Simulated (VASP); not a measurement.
# MnSb with r2SCAN + rVV10: from relaxation to properties

Aim: relax MnSb, then compute properties on the relaxed cell. The steps: magnetic order: ferromagnetic, magnetic order: antiferromagnetic within the cell, magnetic order: antiferromagnetic, q = (0, 0, 1/2), magnetic order: antiferromagnetic, q = (1/2, 1/2, 1/2), magnetic order: antiferromagnetic, q = (1/2, 1/2, 0), the orders side by side, relaxing cell and atoms (r2SCAN + rVV10), single point with fields (r2SCAN + rVV10), bands along the symmetry lines (r2SCAN + rVV10), total and projected DOS (r2SCAN + rVV10), volume scan with r2SCAN + rVV10, fit for r2SCAN + rVV10 and electric field gradients (r2SCAN + rVV10). The start is a cell from a database of measured crystal structures.

Calculated with VASP 6.6.1; r2SCAN with rVV10, spin-polarised from a ferromagnetic start; plane waves and PAW (Mn_pv, Sb), in the first sound run; inputs show where later runs differ.

The database entry behind the starting cell differs from later determinations by our own check (a about 0.5 % long), so it need not match the best structure at ambient conditions.

## 1. The starting structure

Symmetry: P6_3/mmc, No. 194, hexagonal system. The conventional cell has a = 4.150 Å, b = 4.150 Å, c = 5.780 Å, α = 90.00°, β = 90.00°, γ = 120.00°. Nearest to Mn lie 6 Sb at 2.80 Å and 2 Mn at 2.89 Å. Nearest to Sb lie 6 Mn at 2.80 Å. Farther neighbours are not listed.

## 2. Magnetic order: ferromagnetic

The properties of a magnet depend on its order, so a few collinear patterns are compared first on the cell as listed, beginning with all moments parallel. r2SCAN adds the kinetic-energy density, costs more than a GGA and is run with LASPH. LUSE_VDW switches on a nonlocal correlation term for dispersion.

INCAR

```
SYSTEM = MnSb
PREC = Accurate
ENCUT = 400
EDIFF = 1E-06
NELM = 100
ISMEAR = 0
SIGMA = 0.05
LREAL = .FALSE.
ALGO = Normal
METAGGA = R2SCAN
LUSE_VDW = .TRUE.
IVDW_NL = 2
BPARAM = 11.95
CPARAM = 0.0093
LASPH = .TRUE.
NBANDS = 31
ISPIN = 2
MAGMOM = 4 4 0 0
LMAXMIX = 4
LORBIT = 11
LWAVE = .FALSE.
LCHARG = .FALSE.
KPAR = 8
ISIF = 2
```

POSCAR

```
MnSb
1.0
    4.1500000000      0.0000000000      0.0000000000
   -2.0750000000      3.5940054257      0.0000000000
    0.0000000000      0.0000000000      5.7800000000
Mn Sb
2 2
Direct
    0.0000000000      0.0000000000      0.0000000000
    0.0000000000      0.0000000000      0.5000000000
    0.3333333333      0.6666666667      0.2500000000
    0.6666666667      0.3333333333      0.7500000000
```

KPOINTS

```
Automatic mesh
0
Gamma
6 6 4
0 0 0
```

Potentials, in the order of the species: Mn_pv and Sb (PBE family, release 64).

Command:

```bash
$ mpirun -np 8 vasp_std
```

Output:

```text
[banner, memory and clock lines left out]
running    8 mpi-ranks, on    1 nodes
 distrk:  each k-point on    1 cores,    8 groups
 distr:  one band on    1 cores,    1 groups

 POSCAR found type information on POSCAR MnSb
 POSCAR found :  2 types and       4 ions
|                                                                             |
|           W    W    AA    RRRRR   N    N  II  N    N   GGGG   !!!           |
|           W    W   A  A   R    R  NN   N  II  NN   N  G    G  !!!           |
|           W    W  A    A  R    R  N N  N  II  N N  N  G       !!!           |
|           W WW W  AAAAAA  RRRRR   N  N N  II  N  N N  G  GGG   !            |
|           WW  WW  A    A  R   R   N   NN  II  N   NN  G    G                |
|           W    W  A    A  R    R  N    N  II  N    N   GGGG   !!!           |
|                                                                             |
|     For optimal performance we recommend to set                             |
|       NCORE = 2 up to number-of-cores-per-socket                            |
|     NCORE specifies how many cores store one orbital (NPAR=cpu/NCORE).      |
|     This setting can greatly improve the performance of VASP for DFT.       |
|     The default, NCORE=1 might be grossly inefficient on modern             |
|     multi-core architectures or massively parallel machines. Do your        |
|     Unfortunately you need to use the default for GW and RPA                |
|     calculations (for HF NCORE is supported but not extensively tested      |
|     yet).                                                                   |
|                                                                             |

|                                                                             |
|               ----> ADVICE to this user running VASP <----                  |
|                                                                             |
|     You have switched on vdW-DFT.                                           |
|     This routine was written and supplied by Jiri Klimes. We recommend      |
|     that you carefully read and cite the following publications:            |
|       J. Klimes, D.R. Bowler, A. Michelides                                 |
|          J. Phys.: Cond Matt. 22 022201 (2010)                              |
|       J. Klimes, D.R. Bowler, A. Michelides                                 |
|          Phys. Rev. B. 83, 195131 (2011)                                    |
|     and references therein.                                                 |
|                                                                             |

|                                                                             |
|               ----> ADVICE to this user running VASP <----                  |
|                                                                             |
|     You enforced a specific xc type in the INCAR file but a different       |
|     [... a line on the potential file left out ...]
|     I HOPE YOU KNOW WHAT YOU ARE DOING!                                     |
|                                                                             |

 LDA part: xc-table for (None), standard interpolation
 POSCAR, INCAR and KPOINTS ok, starting setup
 FFT: planning ... GRIDC
 FFT: planning ... GRID_SOFT
 FFT: planning ... GRID
 WAVECAR not read
 entering main loop
       N       E                     dE             d eps       ncg     rms          rms(c)
Total rVV10 correction in eV:      1.0072104    45.3024011
Total rVV10 correction in eV:      1.0072104    45.3024011
Total rVV10 correction in eV:      1.0072104    45.3024011
Total rVV10 correction in eV:      1.0072104    45.3024011
Total rVV10 correction in eV:      1.0072104    45.3024011
Total rVV10 correction in eV:      1.0072104    45.3024011
Total rVV10 correction in eV:      1.0072104    45.3024011
Total rVV10 correction in eV:      1.0072104    45.3024011
DAV:   1     0.228458019512E+03    0.22846E+03   -0.17138E+04  2964   0.998E+02
DAV:   2    -0.736990924230E+02   -0.30216E+03   -0.28987E+03  2835   0.310E+02
DAV:   3    -0.877811012001E+02   -0.14082E+02   -0.13905E+02  3125   0.783E+01
DAV:   4    -0.880014907021E+02   -0.22039E+00   -0.22011E+00  2758   0.992E+00
DAV:   5    -0.880076059440E+02   -0.61152E-02   -0.61152E-02  3097   0.173E+00    0.148E+01
Total rVV10 correction in eV:      0.9691480    45.3024009
Total rVV10 correction in eV:      0.9691480    45.3024009
Total rVV10 correction in eV:      0.9691480    45.3024009
Total rVV10 correction in eV:      0.9691480    45.3024009
Total rVV10 correction in eV:      0.9691480    45.3024009
Total rVV10 correction in eV:      0.9691480    45.3024009
Total rVV10 correction in eV:      0.9691480    45.3024009
Total rVV10 correction in eV:      0.9691480    45.3024009
DAV:   6    -0.823327314210E+02    0.56749E+01   -0.24480E+01  2829   0.519E+01    0.189E+01
Total rVV10 correction in eV:      0.9822289    45.3024011
Total rVV10 correction in eV:      0.9822289    45.3024011
Total rVV10 correction in eV:      0.9822289    45.3024011
Total rVV10 correction in eV:      0.9822289    45.3024011
Total rVV10 correction in eV:      0.9822289    45.3024011
Total rVV10 correction in eV:      0.9822289    45.3024011
Total rVV10 correction in eV:      0.9822289    45.3024011
Total rVV10 correction in eV:      0.9822289    45.3024011
DAV:   7    -0.807731895365E+02    0.15595E+01   -0.48635E+00  2842   0.249E+01    0.613E+00
Total rVV10 correction in eV:      0.9811298    45.3024010
Total rVV10 correction in eV:      0.9811298    45.3024010
Total rVV10 correction in eV:      0.9811298    45.3024010
Total rVV10 correction in eV:      0.9811298    45.3024010
Total rVV10 correction in eV:      0.9811298    45.3024010
Total rVV10 correction in eV:      0.9811298    45.3024010
Total rVV10 correction in eV:      0.9811298    45.3024010
Total rVV10 correction in eV:      0.9811298    45.3024010
DAV:   8    -0.809809233329E+02   -0.20773E+00   -0.35465E-01  2808   0.385E+00    0.377E+00
Total rVV10 correction in eV:      0.9797758    45.3024010
Total rVV10 correction in eV:      0.9797758    45.3024010
Total rVV10 correction in eV:      0.9797758    45.3024010
Total rVV10 correction in eV:      0.9797758    45.3024010
Total rVV10 correction in eV:      0.9797758    45.3024010
Total rVV10 correction in eV:      0.9797758    45.3024010
Total rVV10 correction in eV:      0.9797758    45.3024010
Total rVV10 correction in eV:      0.9797758    45.3024010
DAV:   9    -0.809596687768E+02    0.21255E-01   -0.16993E-01  2703   0.302E+00    0.191E+00
Total rVV10 correction in eV:      0.9799416    45.3024009
Total rVV10 correction in eV:      0.9799416    45.3024009
Total rVV10 correction in eV:      0.9799416    45.3024009
Total rVV10 correction in eV:      0.9799416    45.3024009
Total rVV10 correction in eV:      0.9799416    45.3024009
Total rVV10 correction in eV:      0.9799416    45.3024009
Total rVV10 correction in eV:      0.9799416    45.3024009
Total rVV10 correction in eV:      0.9799416    45.3024009
DAV:  10    -0.809966717767E+02   -0.37003E-01   -0.32085E-02  2730   0.145E+00    0.958E-01
Total rVV10 correction in eV:      0.9798926    45.3024009
Total rVV10 correction in eV:      0.9798926    45.3024009
Total rVV10 correction in eV:      0.9798926    45.3024009
Total rVV10 correction in eV:      0.9798926    45.3024009
Total rVV10 correction in eV:      0.9798926    45.3024009
Total rVV10 correction in eV:      0.9798926    45.3024009
Total rVV10 correction in eV:      0.9798926    45.3024009
Total rVV10 correction in eV:      0.9798926    45.3024009
DAV:  11    -0.810050935557E+02   -0.84218E-02   -0.13117E-02  2909   0.832E-01    0.168E-01
Total rVV10 correction in eV:      0.9799517    45.3024009
Total rVV10 correction in eV:      0.9799517    45.3024009
Total rVV10 correction in eV:      0.9799517    45.3024009
Total rVV10 correction in eV:      0.9799517    45.3024009
Total rVV10 correction in eV:      0.9799517    45.3024009
Total rVV10 correction in eV:      0.9799517    45.3024009
Total rVV10 correction in eV:      0.9799517    45.3024009
Total rVV10 correction in eV:      0.9799517    45.3024009
DAV:  12    -0.810055113541E+02   -0.41780E-03   -0.11941E-03  2744   0.193E-01    0.828E-02
Total rVV10 correction in eV:      0.9800357    45.3024009
Total rVV10 correction in eV:      0.9800357    45.3024009
Total rVV10 correction in eV:      0.9800357    45.3024009
Total rVV10 correction in eV:      0.9800357    45.3024009
Total rVV10 correction in eV:      0.9800357    45.3024009
Total rVV10 correction in eV:      0.9800357    45.3024009
Total rVV10 correction in eV:      0.9800357    45.3024009
Total rVV10 correction in eV:      0.9800357    45.3024009
DAV:  13    -0.810055133030E+02   -0.19488E-05   -0.71642E-05  3020   0.516E-02    0.475E-02
Total rVV10 correction in eV:      0.9801097    45.3024009
Total rVV10 correction in eV:      0.9801097    45.3024009
Total rVV10 correction in eV:      0.9801097    45.3024009
Total rVV10 correction in eV:      0.9801097    45.3024009
Total rVV10 correction in eV:      0.9801097    45.3024009
Total rVV10 correction in eV:      0.9801097    45.3024009
Total rVV10 correction in eV:      0.9801097    45.3024009
Total rVV10 correction in eV:      0.9801097    45.3024009
DAV:  14    -0.810056047300E+02   -0.91427E-04   -0.49025E-05  2730   0.505E-02    0.234E-02
Total rVV10 correction in eV:      0.9801541    45.3024009
Total rVV10 correction in eV:      0.9801541    45.3024009
Total rVV10 correction in eV:      0.9801541    45.3024009
Total rVV10 correction in eV:      0.9801541    45.3024009
Total rVV10 correction in eV:      0.9801541    45.3024009
Total rVV10 correction in eV:      0.9801541    45.3024009
Total rVV10 correction in eV:      0.9801541    45.3024009
Total rVV10 correction in eV:      0.9801541    45.3024009
DAV:  15    -0.810056089698E+02   -0.42398E-05   -0.58453E-06  2814   0.164E-02    0.561E-03
Total rVV10 correction in eV:      0.9801606    45.3024009
Total rVV10 correction in eV:      0.9801606    45.3024009
Total rVV10 correction in eV:      0.9801606    45.3024009
Total rVV10 correction in eV:      0.9801606    45.3024009
Total rVV10 correction in eV:      0.9801606    45.3024009
Total rVV10 correction in eV:      0.9801606    45.3024009
Total rVV10 correction in eV:      0.9801606    45.3024009
Total rVV10 correction in eV:      0.9801606    45.3024009
DAV:  16    -0.810056051298E+02    0.38400E-05   -0.40781E-07  1400   0.436E-03    0.396E-03
Total rVV10 correction in eV:      0.9801674    45.3024009
Total rVV10 correction in eV:      0.9801674    45.3024009
Total rVV10 correction in eV:      0.9801674    45.3024009
Total rVV10 correction in eV:      0.9801674    45.3024009
Total rVV10 correction in eV:      0.9801674    45.3024009
Total rVV10 correction in eV:      0.9801674    45.3024009
Total rVV10 correction in eV:      0.9801674    45.3024009
Total rVV10 correction in eV:      0.9801674    45.3024009
DAV:  17    -0.810056046620E+02    0.46788E-06   -0.14563E-07  1316   0.243E-03
Total rVV10 correction in eV:      0.9801689    45.3024009
Total rVV10 correction in eV:      0.9801689    45.3024009
Total rVV10 correction in eV:      0.9801689    45.3024009
Total rVV10 correction in eV:      0.9801689    45.3024009
Total rVV10 correction in eV:      0.9801689    45.3024009
Total rVV10 correction in eV:      0.9801689    45.3024009
Total rVV10 correction in eV:      0.9801689    45.3024009
Total rVV10 correction in eV:      0.9801689    45.3024009
Total rVV10 correction in eV:      0.9801697    45.3024009
Total rVV10 correction in eV:      0.9801697    45.3024009
Total rVV10 correction in eV:      0.9801697    45.3024009
Total rVV10 correction in eV:      0.9801697    45.3024009
Total rVV10 correction in eV:      0.9801697    45.3024009
Total rVV10 correction in eV:      0.9801697    45.3024009
Total rVV10 correction in eV:      0.9801697    45.3024009
Total rVV10 correction in eV:      0.9801697    45.3024009
   1 F= -.81005605E+02 E0= -.81005013E+02  d E =-.118268E-02  mag=     7.3194
```

It took 2.8 min on 8 MPI ranks of Intel Xeon Platinum 8175M at 2.50GHz (Skylake/Cascade Lake), shared host; peak memory 3.1 GiB.

The logs omit lines about the potential files and the build; timing stands in the text.

Parts of OUTCAR (step 2):

```text
ion  position               nearest neighbor table
   1  0.000  0.000  0.000-   3 2.80   4 2.80   3 2.80   4 2.80   4 2.80   3 2.80   2 2.89   2 2.89

  LATTYP: Found a hexagonal cell.
 ALAT       =     4.1500000000
 C/A-ratio  =     1.3927710843

 Subroutine GETGRP returns: Found 24 space group operations
 (whereof 12 operations were pure point group operations)

The static configuration has the point symmetry D_3d.
 The point group associated with its full space group is D_6h.

 Found     21 irreducible k-points:

   k-points           NKPTS =     21   k-points in BZ     NKDIM =     21   number of bands    NBANDS=     31

   dimension x,y,z NGX =    28 NGY =   28 NGZ =   40
   dimension x,y,z NGXF=    56 NGYF=   56 NGZF=   80

   ENCUT  =  400.0 eV  29.40 Ry    5.42 a.u.   6.77  6.77  9.43*2*pi/ulx,y,z

   NELECT =      36.0000    total number of electrons

 k-points in reciprocal lattice and weights: Automatic mesh
   0.00000000  0.00000000  0.00000000       0.007
   0.16666667  0.00000000  0.00000000       0.042
   0.33333333  0.00000000  0.00000000       0.042
   0.50000000  0.00000000  0.00000000       0.021
   0.16666667  0.16666667  0.00000000       0.042
   0.33333333  0.16666667  0.00000000       0.083
   0.33333333  0.33333333  0.00000000       0.014
   0.00000000  0.00000000  0.25000000       0.014
   0.16666667  0.00000000  0.25000000       0.083
[...]
0.33333333  0.16666667  0.50000000       0.083
   0.33333333  0.33333333  0.50000000       0.014

 average (electrostatic) potential at core
       1 -72.6280       2 -72.6280       3 -89.8430       4 -89.8430

 E-fermi :   7.8353

 spin component 1
 k-point     1 :       0.0000    0.0000    0.0000
  band No.  band energies     occupation
    ...
     15       4.2313      1.00000
     16       4.2315      1.00000
     17       4.9068      1.00000
     18       4.9068      1.00000
     19       6.2793      1.00000
     20       8.1335      0.00000
     21       8.1335      0.00000
     22       9.7188      0.00000
     23       9.7188      0.00000
     24      10.5043      0.00000
    ...

 k-point     2 :       0.1667    0.0000    0.0000
  band No.  band energies     occupation
    ...
     17       4.8618      1.00000
     18       4.9054      1.00000
     19       6.2098      1.00000
     20       6.2320      1.00000
     21       7.2161      1.00000
     22       8.5336      0.00000
     23      10.2225      0.00000
     24      10.2324      0.00000
     25      12.0443      0.00000
     26      12.9735      0.00000
    ...

 k-point     3 :       0.3333    0.0000    0.0000
  band No.  band energies     occupation
    ...
     18       4.7975      1.00000
     19       4.9026      1.00000
     20       5.8782      1.00000
     21       5.9720      1.00000
     22       7.0222      1.00000
     23       8.7889      0.00000
     24      10.5577      0.00000
     25      11.3559      0.00000
     26      12.6341      0.00000
     27      12.6835      0.00000
    ...

 k-point     4 :       0.5000    0.0000    0.0000
  band No.  band energies     occupation
    ...
     18       4.7589      1.00000
     19       4.9013      1.00000
     20       4.9483      1.00000
     21       5.2940      1.00000
     22       6.1881      1.00000
     23       7.9470      0.00079
     24      10.6262      0.00000
     25      11.1075      0.00000
     26      12.2158      0.00000
     27      12.5269      0.00000
    ...

 k-point     5 :       0.1667    0.1667    0.0000
  band No.  band energies     occupation
    ...
     17       4.8163      1.00000
     18       4.8994      1.00000
     19       4.9281      1.00000
     20       5.8107      1.00000
     21       6.0663      1.00000
     22       8.7512      0.00000
     23       8.8869      0.00000
     24       9.3884      0.00000
     25      11.4321      0.00000
     26      12.8219      0.00000
    ...

 k-point     6 :       0.3333    0.1667    0.0000
  band No.  band energies     occupation
    ...
     18       4.7891      1.00000
     19       4.8995      1.00000
     20       5.0141      1.00000
     21       5.7030      1.00000
     22       7.1800      1.00000
     23       7.9627      0.00016
     24       8.8636      0.00000
     25      10.4672      0.00000
     26      12.3858      0.00000
     27      14.4183      0.00000
    ...

  Total       -0.7908840     -0.7908840     -1.0642797      0.0000000     -0.0000000      0.0000000
  in kB      -14.6983536    -14.6983536    -19.7793362      0.0000000     -0.0000000      0.0000000
  external PRESSURE =     -16.3920145 kB  Pullay stress =       0.0000000 kB

  energy-cutoff  :      400.00
  volume of cell :       86.21
      direct lattice vectors                 reciprocal lattice vectors
     4.150000000  0.000000000  0.000000000     0.240963855  0.139120547  0.000000000
    -2.075000000  3.594005426  0.000000000     0.000000000  0.278241094  0.000000000
     0.000000000  0.000000000  5.780000000     0.000000000  0.000000000  0.173010381

 POSITION                                       TOTAL-FORCE (eV/Angst)
 -----------------------------------------------------------------------------------
      0.00000      0.00000      0.00000        -0.000000      0.000000      0.000000
      0.00000      0.00000      2.89000        -0.000000      0.000000      0.000000
     -0.00000      2.39600      1.44500        -0.000000      0.000000     -0.000000
      2.07500      1.19800      4.33500         0.000000     -0.000000      0.000000
 -----------------------------------------------------------------------------------
    total drift:                               -0.000000      0.000000     -0.000000

  FREE ENERGIE OF THE ION-ELECTRON SYSTEM (eV)
  ---------------------------------------------------
  free  energy   TOTEN  =       -81.0056046620 eV

  energy  without entropy=      -81.0044219814  energy(sigma->0) =      -81.00501332

 total charge
# of ion       s       p       d       tot
------------------------------------------
    1        0.291   6.223   4.973  11.486
    2        0.291   6.223   4.973  11.486
    3        1.125   1.309   0.039   2.473
    4        1.125   1.309   0.039   2.473
--------------------------------------------------
tot          2.831  15.064  10.024  27.918

 magnetization (x)
# of ion       s       p       d       tot
------------------------------------------
    1        0.040   0.034   3.729   3.803
    2        0.040   0.034   3.729   3.803
    3        0.012  -0.203   0.004  -0.187
    4        0.012  -0.203   0.004  -0.187
--------------------------------------------------
tot          0.102  -0.338   7.467   7.231

[... 6 further parts left out ...]
```

The k-mesh is coarse for a metal. The PAW data sets were made with PBE, which is usual practice but a small mismatch for other functionals.

This step gave:

| Property | Result |
| --- | --- |
| SCF cycles | 17 |
| electrons | 36 |
| bands | 31 |
| irreducible k-points | 21 |
| symmetry operations | 24 |
| free energy (TOTEN) | -81.0056 eV |
| energy at zero smearing | -81.0050 eV |
| Fermi energy | 7.835 eV |
| pressure | -1.639 GPa |
| moment of the cell, from the last line of the log | 7.319 μB |
| metallic | yes |

Spin moment in the PAW sphere by atom:

```
atom  spin moment in the PAW sphere (μB)
 Mn1                                3.80
 Mn2                                3.80
 Sb3                               -0.19
 Sb4                               -0.19
```

The run ends ferromagnetic with a largest moment of 3.80 μB, and the mesh shows no gap.

(Part 1 of 13 ends here.)

[Lines on the potential files, build, host, timing and source positions are cut from VASP's logs without a mark.]

[Logs are printed without paths, hosts, clocks, repeated set-up lines and the standing remarks that a program may print on its own settings, such as how far it seeks lower states.]

[Hosts, paths, dates, database ids (printed as entryN), source tags and the programs' standing remarks are cut or masked in the printed files.]

[A measured line is paired with the nearest computed mode of its activity, which favours agreement.]

[In band tables of VASP the shares of atoms and orbitals are scaled to a sum of 1 inside the atoms' spheres.]
